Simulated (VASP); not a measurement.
# TiHg (P4/mmm) in VASP: a series of runs

TiHg is run at these levels: PBEsol; tasks: single point, relaxation of cell and atoms.

Program: VASP 6.6.1. These are calculated values, not measurements. Logs are shortened: lines on timing, memory, paths and dates and some standing lists are left out, and cuts for length are marked.

**1. The cell of the first run**

Symmetry: P4/mmm, No. 123, tetragonal system. The conventional cell has a = 2.970 Å, b = 2.970 Å, c = 4.046 Å, α = 90.00°, β = 90.00°, γ = 90.00°. Ti (site symmetry 4/mmm) has 8 Hg at 2.92 Å and 4 Ti at 2.97 Å within 3.8 Å. Within 3.8 Å of Hg (site symmetry 4/mmm) lie 8 Ti at 2.92 Å and 4 Hg at 2.97 Å.

**2. Single point, PBEsol**

INCAR reads:

```
SYSTEM = TiHg
  ALGO = Normal
  EDIFF = 1E-6
  ENCUT = 520
  GGA = PS
  ISIF = 2
  ISMEAR = -4
  LASPH = .TRUE.
  LCHARG = .TRUE.
  LELF = .TRUE.
  LREAL = .FALSE.
  LVHAR = .TRUE.
  LWAVE = .FALSE.
  NBANDS = 19
  NELM = 60
  PREC = Accurate
  SIGMA = 0.1
```

KPOINTS reads:

```
k-points
0
G
  14 14 10
  0 0 0
```

POSCAR reads:

```
TiHg
1.0
    2.9702842022      0.0000000000      0.0000000000
    0.0000000000      2.9702842022      0.0000000000
    0.0000000000      0.0000000000      4.0461741762
Ti Hg
1 1
Direct
    0.5000000000      0.5000000000      0.5000000000
    0.0000000000      0.0000000000      0.0000000000
```

Potentials or basis: VASP PAW PBE potentials, release 64 (Ti_sv, Hg).

Started as:

```
> cat potpaw_PBE.64/Ti_sv/POTCAR potpaw_PBE.64/Hg/POTCAR > POTCAR
> mpirun -np 1 vasp_std > vasp.out
```

OUTCAR:

```text
SYSTEM = TiHg
   EDIFF = 1E-6
   ENCUT = 520
   GGA = PS
   ISIF = 2
   ISMEAR = -4
   LASPH = .TRUE.
   LREAL = .FALSE.
   NELM = 60
   PREC = Accurate

 ion  position               nearest neighbor table
   1  0.500  0.500  0.500-   2 2.92   2 2.92   2 2.92   2 2.92   2 2.92   2 2.92   2 2.92   2 2.92

   2  0.000  0.000  0.000-   1 2.92   1 2.92   1 2.92   1 2.92   1 2.92   1 2.92   1 2.92   1 2.92

  LATTYP: Found a simple tetragonal cell.
 ALAT       =     2.9702842022
 C/A-ratio  =     1.3622178555

  Lattice vectors:

 A1 = (   2.9702842022,   0.0000000000,   0.0000000000)
 A2 = (   0.0000000000,   2.9702842022,   0.0000000000)
 A3 = (   0.0000000000,   0.0000000000,   4.0461741762)

Analysis of symmetry for initial positions (statically):
=====================================================================
 Subroutine PRICEL returns:
 Original cell was already a primitive cell.

 Routine SETGRP: Setting up the symmetry group for a
 simple tetragonal supercell.

 Subroutine GETGRP returns: Found 16 space group operations
 (whereof 16 operations were pure point group operations)
 out of a pool of 16 trial point group operations.

The static configuration has the point symmetry D_4h.

Analysis of symmetry for dynamics (positions and initial velocities):
=====================================================================
 Subroutine PRICEL returns:
 Original cell was already a primitive cell.

 Routine SETGRP: Setting up the symmetry group for a
 simple tetragonal supercell.

 Subroutine GETGRP returns: Found 16 space group operations
 (whereof 16 operations were pure point group operations)
 out of a pool of 16 trial point group operations.

The dynamic configuration has the point symmetry D_4h.

 Subroutine INISYM returns: Found 16 space group operations
 (whereof 16 operations are pure point group operations),
 and found     1 'primitive' translations

----------------------------------------------------------------------------------------

                                     Primitive cell

  volume of cell :      35.6977

  direct lattice vectors                    reciprocal lattice vectors
     2.970284202  0.000000000  0.000000000     0.336668121  0.000000000  0.000000000
     0.000000000  2.970284202  0.000000000     0.000000000  0.336668121  0.000000000
     0.000000000  0.000000000  4.046174176     0.000000000  0.000000000  0.247147047

  length of vectors
     2.970284202  2.970284202  4.046174176     0.336668121  0.336668121  0.247147047

  position of ions in fractional coordinates (direct lattice)
     0.500000000  0.500000000  0.500000000
     0.000000000  0.000000000  0.000000000

  ion indices of the primitive-cell ions
   primitive index   ion index
                 1           1
                 2           2

----------------------------------------------------------------------------------------

 KPOINTS: k-points

Automatic generation of k-mesh.
 Grid dimensions read from file:
 generate k-points for:   14   14   10

 Generating k-lattice:

  Cartesian coordinates                     Fractional coordinates (reciprocal lattice)
     0.024047723  0.000000000  0.000000000     0.071428571  0.000000000  0.000000000
     0.000000000  0.024047723  0.000000000     0.000000000  0.071428571  0.000000000
     0.000000000  0.000000000  0.024714705     0.000000000  0.000000000  0.100000000

  Length of vectors
     0.024047723  0.024047723  0.024714705

  Shift w.r.t. Gamma in fractional coordinates (k-lattice)
     0.000000000  0.000000000  0.000000000

 TETIRR: Found   2940 inequivalent tetrahedra from    11760

 Subroutine IBZKPT returns following result:
 ===========================================

 Found    216 irreducible k-points:

 Following reciprocal coordinates:
            Coordinates               Weight
  0.000000  0.000000  0.000000      1.000000
  0.071429  0.000000  0.000000      4.000000
  0.142857  0.000000  0.000000      4.000000
  0.214286  0.000000  0.000000      4.000000
  0.285714  0.000000  0.000000      4.000000
  0.357143  0.000000  0.000000      4.000000
[... 16 lines left out ...]
  0.285714  0.214286  0.000000      8.000000
  0.357143  0.214286  0.000000      8.000000
 [... further k-points ...]
   k-points           NKPTS =    216   k-points in BZ     NKDIM =    216   number of bands    NBANDS=     19
   number of dos      NEDOS =    301   number of ions     NIONS =      2
   total plane-waves  NPLWV =  17280
   dimension x,y,z NGX =    24 NGY =   24 NGZ =   30
   dimension x,y,z NGXF=    48 NGYF=   48 NGZF=   60
   ions per type =               1   1
   NGX,Y,Z   is equivalent  to a cutoff of  13.43, 13.43, 12.33 a.u.
   NGXF,Y,Z  is equivalent  to a cutoff of  26.87, 26.87, 24.65 a.u.
 SYSTEM =  TiHg
   PREC   = accura    normal or accurate (medium, high low for compatibility)
   ISTART =      0    job   : 0-new  1-cont  2-samecut
   ICHARG =      2    charge: 1-file 2-atom 10-const
   ISPIN  =      1    spin polarized calculation?
   LNONCOLLINEAR =      F non collinear calculations
   LSORBIT =      F    spin-orbit coupling
   LASPH  =      T    aspherical Exc in radial PAW
   ENCUT  =  520.0 eV  38.22 Ry    6.18 a.u.   5.52  5.52  7.52*2*pi/ulx,y,z
   NELM   =     60;   NELMIN=  2; NELMDL= -5     # of ELM steps
   EDIFF  = 0.1E-05   stopping-criterion for ELM
   LREAL  =      F    real-space projection
   EDIFFG = 0.1E-04   stopping-criterion for IOM
   NSW    =      0    number of steps for IOM
   IBRION =     -1    ionic relax: 0-MD 1-quasi-New 2-CG
   NFREE  =      0    steps in history (QN), initial steepest desc. (CG)
   ISIF   =      2    stress and relaxation
   ISYM   =      2    0-nonsym 1-usesym 2-fastsym
   POTIM  = 0.5000    time-step for ionic-motion
   TEBEG  =    0.0;   TEEND  =   0.0 temperature during run
   PSTRESS=    0.0 pullay stress
   NELECT =      24.0000    total number of electrons
   NUPDOWN=      -1.0000    fix difference up-down
   EMIN   =  10.00;   EMAX   =-10.00  energy-range for DOS
   EFERMI =   0.00;   METHOD = LEGACY
   ISMEAR =    -4;   SIGMA  =   0.10  broadening in eV -4-tet -1-fermi 0-gaus
   EFERMI_NEDOS =   21; number of points for ismear=-14 and -15
   IALGO  =     38    algorithm
   IMIX   =      4    mixing-type and parameters
     AMIX     =   0.40;   BMIX     =  1.00
     AMIX_MAG =   1.60;   BMIX_MAG =  1.00
  volume/ion in A,a.u.               =      17.85       120.45
  Fermi-wavevector in a.u.,A,eV,Ry     =   1.434163  2.710174 27.984766  2.056822
  Thomas-Fermi vector in A             =   2.553601
   LORBIT       =      0    0 simple, 1 ext, 2 COOP (PROOUT), +10 PAW based schemes
   GGA     = PS    functional components
   LHFCALC =     F    Hartree Fock is set to
   AEXX    =    0.0000 exact exchange contribution
   IVDW    =     0    specifies the selected vdW correction
   LEPSILON=     F    determine dielectric tensor
   LRPA    =     F    only Hartree local field effects (RPA)
 non-spin polarized calculation
 Fermi weights with tetrahedron method witout Bloechl corrections
  energy-cutoff  :      520.00
  volume of cell :       35.70
 maximum number of plane-waves:       983
 NGX is ok and might be reduce to    24
   NGX = 11   NGY = 11   NGZ = 15

 number of electron      23.9999992 magnetization

 Free energy of the ion-electron system (eV)
  ---------------------------------------------------
  ext. energy  EPLUGINS =         0.00000000
  ---------------------------------------------------
  free energy    TOTEN  =        -9.13574082 eV

  energy without entropy =       -9.13574082  energy(sigma->0) =       -9.13574082

 E-fermi :   6.5185     XC(G=0): -12.0760

 val. band max:        6.6443314087   @ k =   0.2857   0.2857   0.0000
 cond. band min:       6.4877009456   @ k =   0.3571   0.0714   0.3000
 fundamental gap:     -0.1566304630
 Fermi energy:         6.5185020959

 k-point     1 :       0.0000    0.0000    0.0000
  band No.  band energies     occupation
      1     -50.2665      2.00000
      2     -26.7853      2.00000
      3     -26.3909      2.00000
      4     -26.3909      2.00000
      5      -3.0861      2.00000
      6      -2.1910      2.00000
[... 11 lines left out ...]
     18      15.4818      0.00000
     19      15.4818      0.00000

 k-point     2 :       0.0714    0.0000    0.0000
  band No.  band energies     occupation
      1     -50.2649      2.00000
      2     -26.7838      2.00000
      3     -26.4062      2.00000
      4     -26.3896      2.00000
      5      -2.9773      2.00000
      6      -2.1400      2.00000
[... 11 lines left out ...]
     18      15.0412      0.00000
     19      15.6919      0.00000

 k-point     3 :       0.1429    0.0000    0.0000
  band No.  band energies     occupation
      1     -50.2604      2.00000
      2     -26.7797      2.00000
      3     -26.4488      2.00000
      4     -26.3861      2.00000
      5      -2.6901      2.00000
      6      -1.9590      2.00000
[... 11 lines left out ...]
     18      14.5710      0.00000
     19      16.2865      0.00000

 k-point     4 :       0.2143    0.0000    0.0000
  band No.  band energies     occupation
      1     -50.2538      2.00000
      2     -26.7737      2.00000
      3     -26.5100      2.00000
      4     -26.3810      2.00000
      5      -2.3758      2.00000
      6      -1.5309      2.00000
[... 407 lines left out ...]
     18      12.6017      0.00000
     19      15.1304      0.00000

 k-point    23 :       0.2857    0.2143    0.0000
  band No.  band energies     occupation
      1     -50.2343      2.00000
      2     -26.7543      2.00000
      3     -26.5635      2.00000
      4     -26.4898      2.00000
      5      -1.3752      2.00000
      6      -1.1445      2.00000
[... 11 lines left out ...]
     18      13.1168      0.00000
     19      15.2991      0.00000

 k-point    24 :       0.3571    0.2143    0.0000
  band No.  band energies     occupation
      1     -50.2278      2.00000
      2     -26.7479      2.00000
      3     -26.6221      2.00000
      4     -26.4835      2.00000
      5      -1.3933      2.00000
      6      -1.3142      2.00000
[... 11 lines left out ...]
     18      13.8120      0.00000
     19      15.7040      0.00000

 [... further k-points ...]

------------------------ aborting loop because EDIFF is reached ----------------------------------------

  FORCE on cell =-STRESS in cart. coord.  units (eV):
  Direction    XX          YY          ZZ          XY          YZ          ZX
  --------------------------------------------------------------------------------------
  -------------------------------------------------------------------------------------
  Total        0.1341242      0.1341242      0.0994339      0.0000000      0.0000000      0.0000000
  in kB        6.0197324      6.0197324      4.4627680      0.0000000      0.0000000      0.0000000
  external PRESSURE =       5.5007442 kB  Pullay stress =       0.0000000 kB

 VOLUME and BASIS-vectors are now :
 -----------------------------------------------------------------------------
  energy-cutoff  :      520.00
  volume of cell :       35.70
      direct lattice vectors                 reciprocal lattice vectors
     2.970284202  0.000000000  0.000000000     0.336668121  0.000000000  0.000000000
     0.000000000  2.970284202  0.000000000     0.000000000  0.336668121  0.000000000
     0.000000000  0.000000000  4.046174176     0.000000000  0.000000000  0.247147047

 POSITION                                       TOTAL-FORCE (eV/Angst)
 -----------------------------------------------------------------------------------
      1.48514      1.48514      2.02309         0.000000      0.000000      0.000000
      0.00000      0.00000      0.00000         0.000000      0.000000      0.000000
 -----------------------------------------------------------------------------------
    total drift:                                0.000000      0.000000     -0.000000

  FREE ENERGIE OF THE ION-ELECTRON SYSTEM (eV)
  ---------------------------------------------------
  free  energy   TOTEN  =        -9.1357408211 eV

  energy  without entropy=       -9.1357408211  energy(sigma->0) =       -9.13574082
```

Run time: 38 s. Hardware: 1 thread of Intel Xeon 6975P-C (Granite Rapids), shared host; peak memory 0.27 GiB.

What came out:

```
Free energy            : -9.1357 eV
Pressure               : 0.6 GPa
Band gap on the k mesh : zero (bands 12 and 13 overlap by 1.18 eV)
```

Stress tensor (GPa, compression positive):
```
0.60 0.00 0.00
0.00 0.60 0.00
0.00 0.00 0.45
```

Caveat: the PAW data sets were made with another functional, which shifts forces and pressure a little; spin-orbit coupling is left out, which moves the levels of the heavy elements.

**3. Relaxation of cell and atoms, PBEsol**

This run uses another cell than the first one, of 18.29 Å³/atom.

INCAR reads:

```
SYSTEM = TiHg
  PREC = Accurate
  ENCUT = 600
  EDIFF = 1E-7
  ISMEAR = -1
  SIGMA = 0.05
  LREAL = .False.
  LASPH = .True.
  NELM = 80
  ALGO = Normal
  ISIF = 3
  LWAVE = .False.
  LCHARG = .False.
  GGA = PS
  IBRION = 2
  NSW = 100
  EDIFFG = -0.002
```

KPOINTS reads:

```
Automatic mesh
0
Gamma
  14 14 10
  0 0 0
```

POSCAR reads:

```
TiHg
1.0
    3.0090000000      0.0000000000      0.0000000000
    0.0000000000      3.0090000000      0.0000000000
    0.0000000000      0.0000000000      4.0410000000
Ti Hg
1 1
Direct
    0.5000000000      0.5000000000      0.5000000000
    0.0000000000      0.0000000000      0.0000000000
```

Potentials or basis: VASP PAW PBE potentials, release 64 (Ti_sv, Hg).

Started as:

```
> cat potpaw_PBE.64/Ti_sv/POTCAR potpaw_PBE.64/Hg/POTCAR > POTCAR
> mpirun -np 1 vasp_std > vasp.out
```

Wall time 3.3 min (1 thread of Intel Xeon 6975P-C (Granite Rapids), shared host); peak memory 0.29 GiB.

Results (log left out):

```
Free energy                           : -9.1710 eV
Relaxed volume                        : 17.92 Å³/atom
Relaxed cell                          : a = 2.971 Å, b = 2.971 Å, c = 4.061 Å, α = 90.00°, β = 90.00°, γ = 90.00°
Space group after relaxing (to 0.1 Å) : P4/mmm (No. 123)
Energy gained by relaxing             : 3.5 meV/atom
Ionic steps                           : 9
Pressure after relaxing               : 0.0 GPa
Band gap on the k mesh                : zero (bands 12 and 13 overlap by 1.17 eV)
```

Step by step:
```
step  energy change (eV)  largest force (eV/Å)  pressure (GPa)  volume (Å³)
   1              0.0000                0.0000           -2.39        36.59
   2             -0.0009                0.0000            2.53        35.16
   3             -0.0059                0.0000            0.08        35.84
   4             -0.0064                0.0000            0.05        35.83
   5             -0.0069                0.0000            0.03        35.83
   6             -0.0069                0.0000            0.02        35.83
   7             -0.0069                0.0000            0.02        35.83
   8             -0.0069                0.0000           -0.03        35.84
   9             -0.0069                0.0000            0.00        35.84
```

Final structure:
```yaml
crystal:
  lattice:
    - [2.97058, 0.00000, 0.00000]
    - [0.00000, 2.97058, 0.00000]
    - [0.00000, 0.00000, 4.06103]
  atoms:
    - { symbol: Ti, position: [0.50000, 0.50000, 0.50000] }
    - { symbol: Hg, position: [0.00000, 0.00000, 0.00000] }
```

Levels at points of the mesh, in eV from the Fermi level:
| k point | band 8 | band 9 | band 10 | band 11 | band 12 | band 13 | band 14 | band 15 | band 16 |
| --- | --- | --- | --- | --- | --- | --- | --- | --- | --- |
| (0.00, 0.00, 0.00) | -7.02 | -7.02 | -6.51 | -0.49 | -0.36 | 1.03 | 2.03 | 2.03 | 2.61 |
| (0.50, 0.00, 0.00) | -7.23 | -6.83 | -3.85 | -3.40 | -1.15 | -0.44 | 1.25 | 1.84 | 3.74 |
| (0.50, 0.50, 0.00) | -7.50 | -5.75 | -2.06 | 0.34 | 0.34 | 1.21 | 1.21 | 1.48 | 3.35 |
| (0.00, 0.00, 0.50) | -6.97 | -6.55 | -6.49 | -4.79 | -0.77 | 0.67 | 1.30 | 1.30 | 2.55 |
| (0.50, 0.00, 0.50) | -6.96 | -6.94 | -3.56 | -1.83 | -0.78 | -0.29 | 1.70 | 2.01 | 2.06 |
| (0.50, 0.50, 0.50) | -6.74 | -5.75 | -2.14 | -1.73 | -1.73 | 1.46 | 1.63 | 3.36 | 5.81 |

Caveat: the PAW data sets were made with another functional, which shifts forces and pressure a little; spin-orbit coupling is left out, which moves the levels of the heavy elements.
